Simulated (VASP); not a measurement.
# K2TlSbCl6 (Fm-3m) in VASP: single point with PBEsol

Aim: the single point of K2TlSbCl6 with PBEsol.

Program: VASP 6.6.1. These are calculated values, not measurements. Logs are shortened: lines on timing, memory, paths and dates and some standing lists are left out, and cuts for length are marked.

### Step 1. The cell of the first run

Symmetry: Fm-3m, No. 225, cubic system. The conventional cell has a = 11.350 Å, b = 11.350 Å, c = 11.350 Å, α = 90.00°, β = 90.00°, γ = 90.00°. Within 5.3 Å of K (site symmetry -43m) lie 12 Cl at 4.02 Å and 4 Tl at 4.91 Å and 4 Sb at 4.91 Å. Within 4.0 Å of Tl (site symmetry m-3m) lie 6 Cl at 3.02 Å. Sb (site symmetry m-3m) has 6 Cl at 2.66 Å within 3.5 Å. Within 3.5 Å of Cl (site symmetry 4mm) lie 1 Sb at 2.66 Å and 1 Tl at 3.02 Å.

### Step 2. Single point, PBEsol

Contents of POSCAR:

```
K2TlSbCl6
1.0
    0.0000000000      5.6752040000      5.6752040000
    5.6752040000      0.0000000000      5.6752040000
    5.6752040000      5.6752040000      0.0000000000
K Tl Sb Cl
2 1 1 6
Direct
    0.7500000000      0.7500000000      0.7500000000
    0.2500000000      0.2500000000      0.2500000000
    0.5000000000      0.5000000000      0.5000000000
    0.0000000000      0.0000000000      0.0000000000
    0.7659960000      0.2340040000      0.2340040000
    0.2340040000      0.2340040000      0.7659960000
    0.2340040000      0.7659960000      0.7659960000
    0.2340040000      0.7659960000      0.2340040000
    0.7659960000      0.2340040000      0.7659960000
    0.7659960000      0.7659960000      0.2340040000
```

Contents of INCAR.step1:

```
PREC = Accurate
ENCUT = 520
EDIFF = 1E-6
ISMEAR = 0
SIGMA = 0.01
LREAL = False
LASPH = True
NELM = 60
ALGO = Normal
ISIF = 2
LWAVE = False
LCHARG = True
GGA = PS
NBANDS = 50
```

Contents of KPOINTS.step1:

```
regular mesh
0
Gamma
  4 4 4
```

Contents of INCAR.step2:

```
PREC = Accurate
ENCUT = 520
EDIFF = 1E-6
ISMEAR = -5
SIGMA = 0.01
LREAL = False
LASPH = True
NELM = 60
ALGO = Normal
ISIF = 2
LWAVE = False
LCHARG = False
GGA = PS
LORBIT = 11
NBANDS = 50
NEDOS = 2001
ICHARG = 11
```

Contents of KPOINTS.step2:

```
regular mesh
0
Gamma
  6 6 6
```

Potentials or basis: VASP PAW PBE potentials, release 64 (K_sv, Tl_d, Sb, Cl).

On the command line:

```console
$ cat potpaw_PBE.64/K_sv/POTCAR potpaw_PBE.64/Tl_d/POTCAR potpaw_PBE.64/Sb/POTCAR potpaw_PBE.64/Cl/POTCAR > POTCAR
$ cp INCAR.step1 INCAR
$ cp KPOINTS.step1 KPOINTS
$ mpirun -np 1 vasp_std > vasp.out
$ cp INCAR.step2 INCAR
$ cp KPOINTS.step2 KPOINTS
$ mpirun -np 1 vasp_std > vasp.out
```

OUTCAR:

```text
PREC = Accurate
   ENCUT = 520
   EDIFF = 1E-6
   ISMEAR = -5
   LREAL = False
   LASPH = True
   NELM = 60
   ISIF = 2
   GGA = PS
   LORBIT = 11
   ICHARG = 11

 ion  position               nearest neighbor table
   1  0.750  0.750  0.750-
   2  0.250  0.250  0.250-
   3  0.500  0.500  0.500-   5 3.02   6 3.02   7 3.02   8 3.02   9 3.02  10 3.02
   4  0.000  0.000  0.000-   5 2.66   6 2.66   7 2.66   8 2.66   9 2.66  10 2.66
   5  0.766  0.234  0.234-   4 2.66   3 3.02
   6  0.234  0.234  0.766-   4 2.66   3 3.02
   7  0.234  0.766  0.766-   4 2.66   3 3.02
   8  0.234  0.766  0.234-   4 2.66   3 3.02
   9  0.766  0.234  0.766-   4 2.66   3 3.02
  10  0.766  0.766  0.234-   4 2.66   3 3.02

  LATTYP: Found a face centered cubic cell.
 ALAT       =    11.3504080000

  Lattice vectors:

 A1 = (   0.0000000000,   5.6752040000,   5.6752040000)
 A2 = (   5.6752040000,   0.0000000000,   5.6752040000)
 A3 = (   5.6752040000,   5.6752040000,   0.0000000000)

Analysis of symmetry for initial positions (statically):
=====================================================================
 Subroutine PRICEL returns:
 Original cell was already a primitive cell.

 Routine SETGRP: Setting up the symmetry group for a
 face centered cubic supercell.

 Subroutine GETGRP returns: Found 48 space group operations
 (whereof 48 operations were pure point group operations)
 out of a pool of 48 trial point group operations.

The static configuration has the point symmetry O_h .

Analysis of symmetry for dynamics (positions and initial velocities):
=====================================================================
 Subroutine PRICEL returns:
 Original cell was already a primitive cell.

 Routine SETGRP: Setting up the symmetry group for a
 face centered cubic supercell.

 Subroutine GETGRP returns: Found 48 space group operations
 (whereof 48 operations were pure point group operations)
 out of a pool of 48 trial point group operations.

The dynamic configuration has the point symmetry O_h .

 Subroutine INISYM returns: Found 48 space group operations
 (whereof 48 operations are pure point group operations),
 and found     1 'primitive' translations

----------------------------------------------------------------------------------------

[... 120 lines left out ...]
     AMIX     =   0.40;   BMIX     =  1.00
     AMIX_MAG =   1.60;   BMIX_MAG =  1.00
  volume/ion in A,a.u.               =      36.56       246.70
  Fermi-wavevector in a.u.,A,eV,Ry     =   0.978246  1.848617 13.020311  0.956966
  Thomas-Fermi vector in A             =   2.109007
   LORBIT       =     11    0 simple, 1 ext, 2 COOP (PROOUT), +10 PAW based schemes
   GGA     = PS    functional components
   LHFCALC =     F    Hartree Fock is set to
   AEXX    =    0.0000 exact exchange contribution
   IVDW    =     0    specifies the selected vdW correction
   LEPSILON=     F    determine dielectric tensor
   LRPA    =     F    only Hartree local field effects (RPA)
 non-spin polarized calculation
 Fermi weights with tetrahedron method with Bloechl corrections
  energy-cutoff  :      520.00
  volume of cell :      365.57
 maximum number of plane-waves:      9873

 number of electron      77.9999998 magnetization

 Free energy of the ion-electron system (eV)
  ---------------------------------------------------
  ext. energy  EPLUGINS =         0.00000000
  ---------------------------------------------------
  free energy    TOTEN  =       -34.00514089 eV

  energy without entropy =      -34.00514089  energy(sigma->0) =      -34.00514089

 E-fermi :   1.1054     XC(G=0):  -7.2446

 val. band max:        1.0898549972   @ k =   0.0000   0.0000   0.0000
 cond. band min:       2.5609866328   @ k =   0.0000   0.0000   0.0000
 fundamental gap:      1.4711316356
 Fermi energy:         1.1054353018

 k-point     1 :       0.0000    0.0000    0.0000
  band No.  band energies     occupation
      1     -29.8074      2.00000
      2     -29.8072      2.00000
      3     -14.3953      2.00000
      4     -13.8599      2.00000
      5     -13.8599      2.00000
      6     -13.8599      2.00000
[... 837 lines left out ...]
     49       6.2832      0.00000
     50       6.7380      0.00000

------------------------ aborting loop because EDIFF is reached ----------------------------------------

  FORCE on cell =-STRESS in cart. coord.  units (eV):
  Direction    XX          YY          ZZ          XY          YZ          ZX
  --------------------------------------------------------------------------------------
  -------------------------------------------------------------------------------------
  Total       -2.6102646     -2.6102646     -2.6102646     -0.0000000      0.0000000      0.0000000
  in kB      -11.4398597    -11.4398597    -11.4398597     -0.0000000      0.0000000      0.0000000
  external PRESSURE =     -11.4398597 kB  Pullay stress =       0.0000000 kB

 VOLUME and BASIS-vectors are now :
 -----------------------------------------------------------------------------
  energy-cutoff  :      520.00
  volume of cell :      365.57
      direct lattice vectors                 reciprocal lattice vectors
     0.000000000  5.675204000  5.675204000    -0.088102560  0.088102560  0.088102560
     5.675204000  0.000000000  5.675204000     0.088102560 -0.088102560  0.088102560
     5.675204000  5.675204000  0.000000000     0.088102560  0.088102560 -0.088102560

 POSITION                                       TOTAL-FORCE (eV/Angst)
 -----------------------------------------------------------------------------------
      8.51281      8.51281      8.51281         0.000000     -0.000000     -0.000000
      2.83760      2.83760      2.83760         0.000000     -0.000000      0.000000
      5.67520      5.67520      5.67520         0.000000     -0.000000      0.000000
      0.00000      0.00000      0.00000         0.000000     -0.000000      0.000000
      2.65604      5.67520      5.67520        -0.066217     -0.000000      0.000000
      5.67520      5.67520      2.65604         0.000000     -0.000000     -0.066217
      8.69437      5.67520      5.67520         0.066217     -0.000000      0.000000
      5.67520      2.65604      5.67520         0.000000     -0.066217      0.000000
      5.67520      8.69437      5.67520         0.000000      0.066217      0.000000
      5.67520      5.67520      8.69437         0.000000     -0.000000      0.066217
 -----------------------------------------------------------------------------------
    total drift:                               -0.000000     -0.000000      0.000000

  FREE ENERGIE OF THE ION-ELECTRON SYSTEM (eV)
  ---------------------------------------------------
  free  energy   TOTEN  =       -34.0051408928 eV

  energy  without entropy=      -34.0051408928  energy(sigma->0) =      -34.00514089

 total charge

# of ion       s       p       d       tot
------------------------------------------
    1        1.945   5.563   0.004   7.512
    2        1.945   5.563   0.004   7.512
    3        1.291   0.166   9.673  11.130
    4        1.380   0.736   0.074   2.191
    5        1.593   3.479   0.000   5.072
    6        1.593   3.479   0.000   5.072
    7        1.593   3.479   0.000   5.072
    8        1.593   3.479   0.000   5.072
    9        1.593   3.479   0.000   5.072
   10        1.593   3.479   0.000   5.072
--------------------------------------------------
tot         16.120  32.903   9.755  58.779
```

OUTCAR.step1:

```text
PREC = Accurate
   ENCUT = 520
   EDIFF = 1E-6
   ISMEAR = 0
   LREAL = False
[... 657 lines left out ...]
      8.69437      5.67520      5.67520         0.066910      0.000000     -0.000000
      5.67520      2.65604      5.67520        -0.000000     -0.066910     -0.000000
      5.67520      8.69437      5.67520        -0.000000      0.066910     -0.000000
      5.67520      5.67520      8.69437        -0.000000      0.000000      0.066910
 -----------------------------------------------------------------------------------
    total drift:                               -0.000000     -0.000000      0.000000

  FREE ENERGIE OF THE ION-ELECTRON SYSTEM (eV)
  ---------------------------------------------------
  free  energy   TOTEN  =       -34.0039567491 eV

  energy  without entropy=      -34.0039567491  energy(sigma->0) =      -34.00395675
```

Wall time 5.2 min (1 thread of AMD EPYC 7R13 (Zen 3), shared host); peak memory 0.59 GiB.

What came out:

```yaml
Valence_electrons_inside_the_program's_atomic_spheres: K 7.51; Tl 11.13; Sb 2.19; Cl 5.07
```

Caveat: the PAW data sets were made with another functional, which shifts forces and pressure a little; spin-orbit coupling is left out, which moves the levels of the heavy elements.
